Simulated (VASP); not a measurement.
# Sr2ZnBi2 (Cm) in VASP: single point with PBEsol

Aim: the single point of Sr2ZnBi2 with PBEsol.

All numbers are computed with VASP 6.6.1; they aren't measurements. Logs are shortened: lines on timing, memory, paths and dates and some standing lists are left out, and cuts for length are marked.

## (1) The cell of the first run

Symmetry: Cm, No. 8, monoclinic system. The conventional cell has a = 8.809 Å, b = 4.862 Å, c = 8.957 Å, α = 90.00°, β = 91.70°, γ = 90.00°. Within 4.5 Å of Sr (site symmetry m) lie 6 Bi at 3.42 to 3.93 Å and 3 Zn at 3.79 to 3.80 Å and 1 Sr at 3.90 Å. Sr (site symmetry m) has 6 Bi at 3.47 to 3.84 Å and 3 Zn at 3.78 to 4.00 Å and 1 Sr at 3.90 Å within 4.6 Å. Zn (site symmetry m) has 3 Bi at 2.84 to 2.93 Å and 5 Sr at 3.78 to 3.80 Å within 3.8 Å. Within 4.6 Å of Bi (site symmetry m) lie 6 Sr at 3.42 to 3.55 Å and 2 Zn at 4.41 to 4.54 Å. Bi (site symmetry m) has 3 Zn at 2.84 to 2.93 Å and 6 Sr at 3.78 to 3.93 Å within 4.0 Å.

## (2) Single point, PBEsol (strained and its atoms moved)

INCAR reads:

```
SYSTEM = Sr2ZnBi2
PREC = Accurate
ENCUT = 520
EDIFF = 1E-6
ISMEAR = 0
SIGMA = 0.1
LREAL = .False.
LASPH = .True.
NELM = 100
ALGO = Normal
ISIF = 2
LWAVE = .False.
LCHARG = .True.
GGA = PS
LELF = .True.
LVHAR = .True.
NBANDS = 39
```

KPOINTS reads:

```
regular mesh
0
Gamma
  8 8 4
  0 0 0
```

POSCAR reads:

```
Sr2ZnBi2
1.0
    5.0296939355     -0.0967332545      0.0642792476
   -2.5986204236      4.3074928940     -0.0642667441
    0.1174462950     -0.0677812703      8.9562299897
Sr Zn Bi
2 1 2
Direct
    0.3326826781      0.6673173219      0.7184147789
    0.3367932939      0.6632067061      0.2823782782
   -0.0020244233      0.0020244233     -0.0047580083
    0.0006484888     -0.0006484888      0.5024503176
    0.6652332957      0.3347667043      0.0015146336
```

Potentials or basis: VASP PAW PBE potentials, release 64 (Sr_sv, Zn, Bi_d).

The run is started by

```sh
$ cat potpaw_PBE.64/Sr_sv/POTCAR potpaw_PBE.64/Zn/POTCAR potpaw_PBE.64/Bi_d/POTCAR > POTCAR
$ mpirun -np 1 vasp_std > vasp.out
```

OUTCAR:

```text
SYSTEM = Sr2ZnBi2
   PREC = Accurate
   ENCUT = 520
   EDIFF = 1E-6
   ISMEAR = 0
   LREAL = .False.
   LASPH = .True.
   NELM = 100
   ISIF = 2
   GGA = PS

 ion  position               nearest neighbor table
   1  0.333  0.667  0.718-   4 3.42   4 3.42   4 3.55   5 3.78   5 3.78   3 3.79   3 3.79   3 3.80
                             2 3.90   5 3.93   2 5.05
   2  0.337  0.663  0.282-   4 3.47   4 3.47   4 3.51   5 3.78   3 3.78   3 3.78   5 3.84   5 3.84
                             1 3.90   3 4.00   1 5.05
   3  0.998  0.002  0.995-   5 2.84   5 2.84   5 2.93   2 3.78   2 3.78   1 3.79   1 3.79   1 3.80
                             2 4.00
   4  0.001  0.999  0.502-   1 3.42   1 3.42   2 3.47   2 3.47   2 3.51   1 3.55
   5  0.665  0.335  0.002-   3 2.84   3 2.84   3 2.93   2 3.78   1 3.78   1 3.78   2 3.84   2 3.84
                             1 3.93

  LATTYP: Found a base centered monoclinic cell.
 ALAT       =     8.8093650169
 B/A-ratio  =     0.5519309920
 C/A-ratio  =     1.0167879817
 COS(beta)  =    -0.0297274857

  Lattice vectors:

 A1 = (  -2.5986204236,   4.3074928940,  -0.0642667441)
 A2 = (  -5.0296939355,   0.0967332545,  -0.0642792476)
 A3 = (   0.1174462950,  -0.0677812703,   8.9562299897)

Analysis of symmetry for initial positions (statically):
=====================================================================
 Subroutine PRICEL returns:
 Original cell was already a primitive cell.

 Routine SETGRP: Setting up the symmetry group for a
 base centered monoclinic supercell.

 Subroutine GETGRP returns: Found  2 space group operations
 (whereof  2 operations were pure point group operations)
 out of a pool of  4 trial point group operations.

The static configuration has the point symmetry C_1h.

Analysis of symmetry for dynamics (positions and initial velocities):
=====================================================================
 Subroutine PRICEL returns:
 Original cell was already a primitive cell.

 Routine SETGRP: Setting up the symmetry group for a
 base centered monoclinic supercell.

 Subroutine GETGRP returns: Found  2 space group operations
 (whereof  2 operations were pure point group operations)
 out of a pool of  4 trial point group operations.

The dynamic configuration has the point symmetry C_1h.

 Subroutine INISYM returns: Found  2 space group operations
 (whereof  2 operations are pure point group operations),
 and found     1 'primitive' translations

----------------------------------------------------------------------------------------

                                     Primitive cell

  volume of cell :     191.7463

  direct lattice vectors                    reciprocal lattice vectors
     5.029693936 -0.096733255  0.064279248     0.201174877  0.121338939 -0.001719779
    -2.598620424  4.307492894 -0.064266744     0.004495567  0.234891328  0.001718719
     0.117446295 -0.067781270  8.956229990    -0.001411582  0.000814642  0.111678798

  length of vectors
     5.031034708  5.031048932  8.957256475     0.234941326  0.234940631  0.111690690

  position of ions in fractional coordinates (direct lattice)
     0.332682678  0.667317322  0.718414779
     0.336793294  0.663206706  0.282378278
     0.997975577  0.002024423  0.995241992
     0.000648489  0.999351511  0.502450318
     0.665233296  0.334766704  0.001514634

  ion indices of the primitive-cell ions
   primitive index   ion index
                 1           1
                 2           2
                 3           3
                 4           4
                 5           5

----------------------------------------------------------------------------------------

 KPOINTS: regular mesh

Automatic generation of k-mesh.
 Grid dimensions read from file:
 generate k-points for:    8    8    4

 Generating k-lattice:

  Cartesian coordinates                     Fractional coordinates (reciprocal lattice)
     0.025146860  0.015167367 -0.000214972     0.125000000 -0.000000000  0.000000000
     0.000561946  0.029361416  0.000214840     0.000000000  0.125000000  0.000000000
    -0.000352896  0.000203661  0.027919700     0.000000000 -0.000000000  0.250000000

  Length of vectors
     0.029367666  0.029367579  0.027922672

  Shift w.r.t. Gamma in fractional coordinates (k-lattice)
     0.000000000  0.000000000  0.000000000

 Subroutine IBZKPT returns following result:
 ===========================================

 Found     78 irreducible k-points:

 Following reciprocal coordinates:
            Coordinates               Weight
  0.000000  0.000000  0.000000      1.000000
  0.125000  0.000000 -0.000000      4.000000
  0.250000  0.000000 -0.000000      4.000000
  0.375000  0.000000  0.000000      4.000000
  0.500000  0.000000 -0.000000      2.000000
  0.125000  0.125000 -0.000000      2.000000
[... 16 lines left out ...]
  0.125000  0.000000  0.250000      4.000000
  0.250000  0.000000  0.250000      4.000000
 [... further k-points ...]
   k-points           NKPTS =     78   k-points in BZ     NKDIM =     78   number of bands    NBANDS=     39
   number of dos      NEDOS =    301   number of ions     NIONS =      5
   total plane-waves  NPLWV = 112000
   dimension x,y,z NGX =    40 NGY =   40 NGZ =   70
   dimension x,y,z NGXF=    80 NGYF=   80 NGZF=  140
   ions per type =               2   1   2
   NGX,Y,Z   is equivalent  to a cutoff of  13.22, 13.22, 12.99 a.u.
   NGXF,Y,Z  is equivalent  to a cutoff of  26.44, 26.44, 25.98 a.u.
 SYSTEM =  Sr2ZnBi2
   PREC   = accura    normal or accurate (medium, high low for compatibility)
   ISTART =      0    job   : 0-new  1-cont  2-samecut
   ICHARG =      2    charge: 1-file 2-atom 10-const
   ISPIN  =      1    spin polarized calculation?
   LNONCOLLINEAR =      F non collinear calculations
   LSORBIT =      F    spin-orbit coupling
   LASPH  =      T    aspherical Exc in radial PAW
   ENCUT  =  520.0 eV  38.22 Ry    6.18 a.u.   9.35  9.35 16.65*2*pi/ulx,y,z
   NELM   =    100;   NELMIN=  2; NELMDL= -5     # of ELM steps
   EDIFF  = 0.1E-05   stopping-criterion for ELM
   LREAL  =      F    real-space projection
   EDIFFG = 0.1E-04   stopping-criterion for IOM
   NSW    =      0    number of steps for IOM
   IBRION =     -1    ionic relax: 0-MD 1-quasi-New 2-CG
   NFREE  =      0    steps in history (QN), initial steepest desc. (CG)
   ISIF   =      2    stress and relaxation
   ISYM   =      2    0-nonsym 1-usesym 2-fastsym
   POTIM  = 0.5000    time-step for ionic-motion
   TEBEG  =    0.0;   TEEND  =   0.0 temperature during run
   PSTRESS=    0.0 pullay stress
   NELECT =      62.0000    total number of electrons
   NUPDOWN=      -1.0000    fix difference up-down
   EMIN   =  10.00;   EMAX   =-10.00  energy-range for DOS
   EFERMI =   0.00;   METHOD = LEGACY
   ISMEAR =     0;   SIGMA  =   0.10  broadening in eV -4-tet -1-fermi 0-gaus
   EFERMI_NEDOS =   21; number of points for ismear=-14 and -15
   IALGO  =     38    algorithm
   IMIX   =      4    mixing-type and parameters
     AMIX     =   0.40;   BMIX     =  1.00
     AMIX_MAG =   1.60;   BMIX_MAG =  1.00
  volume/ion in A,a.u.               =      38.35       258.79
  Fermi-wavevector in a.u.,A,eV,Ry     =   1.123647  2.123384 17.178465  1.262582
  Thomas-Fermi vector in A             =   2.260314
   LORBIT       =      0    0 simple, 1 ext, 2 COOP (PROOUT), +10 PAW based schemes
   GGA     = PS    functional components
   LHFCALC =     F    Hartree Fock is set to
   AEXX    =    0.0000 exact exchange contribution
   IVDW    =     0    specifies the selected vdW correction
   LEPSILON=     F    determine dielectric tensor
   LRPA    =     F    only Hartree local field effects (RPA)
 non-spin polarized calculation
 Gauss-broadening in eV      SIGMA  =   0.10
  energy-cutoff  :      520.00
  volume of cell :      191.75
 maximum number of plane-waves:      5186
 NGX is ok and might be reduce to    40
   NGX = 19   NGY = 19   NGZ = 33

 number of electron      62.0000002 magnetization

 Free energy of the ion-electron system (eV)
  ---------------------------------------------------
  ext. energy  EPLUGINS =         0.00000000
  ---------------------------------------------------
  free energy    TOTEN  =       -16.46268454 eV

  energy without entropy =      -16.44501163  energy(sigma->0) =      -16.45384809

 E-fermi :   2.7116     XC(G=0):  -8.6087

 val. band max:        2.7021640610   @ k =   0.0000  -0.0000   0.5000
 cond. band min:       2.7145023263   @ k =   0.1250   0.0000   0.5000
 fundamental gap:      0.0123382653
 Fermi energy:         2.7115967646

 k-point     1 :       0.0000    0.0000    0.0000
  band No.  band energies     occupation
      1     -32.9872      2.00000
      2     -32.9310      2.00000
      3     -19.6622      2.00000
      4     -19.6594      2.00000
      5     -19.5691      2.00000
      6     -19.5603      2.00000
[... 31 lines left out ...]
     38       5.7845      0.00000
     39       6.5784      0.00000

 k-point     2 :       0.1250    0.0000   -0.0000
  band No.  band energies     occupation
      1     -32.9870      2.00000
      2     -32.9309      2.00000
      3     -19.6624      2.00000
      4     -19.6589      2.00000
      5     -19.5692      2.00000
      6     -19.5605      2.00000
[... 31 lines left out ...]
     38       5.7326      0.00000
     39       6.4237      0.00000

 k-point     3 :       0.2500    0.0000   -0.0000
  band No.  band energies     occupation
      1     -32.9866      2.00000
      2     -32.9305      2.00000
      3     -19.6628      2.00000
      4     -19.6576      2.00000
      5     -19.5694      2.00000
      6     -19.5610      2.00000
[... 31 lines left out ...]
     38       6.1727      0.00000
     39       6.5720      0.00000

 k-point     4 :       0.3750    0.0000    0.0000
  band No.  band energies     occupation
      1     -32.9861      2.00000
      2     -32.9300      2.00000
      3     -19.6634      2.00000
      4     -19.6563      2.00000
      5     -19.5697      2.00000
      6     -19.5615      2.00000
[... 31 lines left out ...]
     38       6.5665      0.00000
     39       6.7380      0.00000
[... 754 lines left out ...]
     38       5.9610      0.00000
     39       6.1818      0.00000

 k-point    23 :       0.1250    0.0000    0.2500
  band No.  band energies     occupation
      1     -32.9870      2.00000
      2     -32.9309      2.00000
      3     -19.6624      2.00000
      4     -19.6589      2.00000
      5     -19.5692      2.00000
      6     -19.5605      2.00000
[... 31 lines left out ...]
     38       5.8810      0.00000
     39       6.2255      0.00000

 k-point    24 :       0.2500    0.0000    0.2500
  band No.  band energies     occupation
      1     -32.9865      2.00000
      2     -32.9305      2.00000
      3     -19.6628      2.00000
      4     -19.6576      2.00000
      5     -19.5694      2.00000
      6     -19.5610      2.00000
[... 31 lines left out ...]
     38       6.1933      0.00000
     39       6.3385      0.00000

 [... further k-points ...]

------------------------ aborting loop because EDIFF is reached ----------------------------------------

  FORCE on cell =-STRESS in cart. coord.  units (eV):
  Direction    XX          YY          ZZ          XY          YZ          ZX
  --------------------------------------------------------------------------------------
  -------------------------------------------------------------------------------------
  Total       -5.0659946     -4.6831132     -2.7167974      0.3316164      0.1953293     -0.3383565
  in kB      -42.3300017    -39.1307535    -22.7007818      2.7708915      1.6321160     -2.8272101
  external PRESSURE =     -34.7205123 kB  Pullay stress =       0.0000000 kB

 VOLUME and BASIS-vectors are now :
 -----------------------------------------------------------------------------
  energy-cutoff  :      520.00
  volume of cell :      191.75
      direct lattice vectors                 reciprocal lattice vectors
     5.029693936 -0.096733255  0.064279248     0.201174877  0.121338939 -0.001719779
    -2.598620424  4.307492894 -0.064266744     0.004495567  0.234891328  0.001718719
     0.117446295 -0.067781270  8.956229990    -0.001411582  0.000814642  0.111678798

 POSITION                                       TOTAL-FORCE (eV/Angst)
 -----------------------------------------------------------------------------------
      0.02356      2.79359      6.41279        -0.086443      0.049908      0.040829
      0.00371      2.80504      2.50807        -0.064460      0.037216      0.020375
      5.13114     -0.15528      8.97764        -0.075558      0.043624     -0.026744
     -2.53466      4.27058      4.43588         0.121545     -0.070174     -0.047310
      2.47617      1.37755      0.03481         0.104916     -0.060573      0.012851
 -----------------------------------------------------------------------------------
    total drift:                                0.000187     -0.000176      0.000920

  FREE ENERGIE OF THE ION-ELECTRON SYSTEM (eV)
  ---------------------------------------------------
  free  energy   TOTEN  =       -16.4626845360 eV

  energy  without entropy=      -16.4450116341  energy(sigma->0) =      -16.45384809
```

Wall time 6.3 min (1 thread of AMD EPYC 9R45 (Zen 5), shared host); peak memory 0.68 GiB.

What came out:

| Quantity | Value |
| --- | --- |
| Free energy | -16.4627 eV |
| Pressure | -3.5 GPa |
| Largest force | 0.148 eV/Å |
| Band gap on the k mesh | zero (bands 31 and 32 overlap by 0.38 eV) |

Forces in eV/Å, atoms in the order of the input:
```
Sr  -0.086  0.050  0.041
Sr  -0.064  0.037  0.020
Zn  -0.076  0.044 -0.027
Bi   0.122 -0.070 -0.047
Bi   0.105 -0.061  0.013
```

Stress tensor (GPa, compression positive):
```
-4.23  0.28 -0.28
 0.28 -3.91  0.16
-0.28  0.16 -2.27
```

Caveat: the cell differs from its parent crystal (strained and its atoms moved); the cell stands under tension; the PAW data sets were made with another functional, which shifts forces and pressure a little; spin-orbit coupling is left out, which moves the levels of the heavy elements.
